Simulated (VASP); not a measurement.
CaGaSiH, 4 atoms in the cell. It takes space group P3m1 (No. 156, trigonal). Conventional cell: a = 4.091 Å, b = 4.091 Å, c = 4.763 Å, α = 90.00°, β = 90.00°, γ = 120.00°. Ca (site symmetry 3m) is surrounded by 3 H at 2.39 Å. Ga (site symmetry 3m) is surrounded by 1 H at 1.75 Å. Si (site symmetry 3m) is surrounded by 3 Ga at 2.43 Å. Around H (site symmetry 3m) lie 1 Ga at 1.75 Å. 

```yaml
Program: VASP 6.6.1
Task: single point
Functional: LDA
Potentials_or_basis: VASP PAW LDA potentials, release 64 (Ca_sv, Ga_d, Si, H)
Cutoff: 520 eV
k_mesh: 6 × 6 × 4
Occupations: gaussian, width 0.1 eV
Spin: no spin polarisation
Dipole_correction: no
Further_INCAR_settings: ALGO = Normal; EDIFF = 1e-06; NBANDS = 22
```

Potentials or basis: VASP PAW LDA potentials, release 64 (Ca_sv, Ga_d, Si, H).

The run is started by

```bash
$ cat potpaw_LDA.64/Ca_sv/POTCAR potpaw_LDA.64/Ga_d/POTCAR potpaw_LDA.64/Si/POTCAR potpaw_LDA.64/H/POTCAR > POTCAR
$ mpirun -np 1 vasp_std > vasp.out
```

Hardware: 1 thread of Intel(R) Xeon(R) Platinum 8488C (Sapphire Rapids), with other jobs on the host.

Estimate the wall time of this run.

Wall time 24 s on 1 thread of Intel(R) Xeon(R) Platinum 8488C (Sapphire Rapids) (shared host), peak memory 0.18 GiB. Counts: scf iterations 12, k points 24.
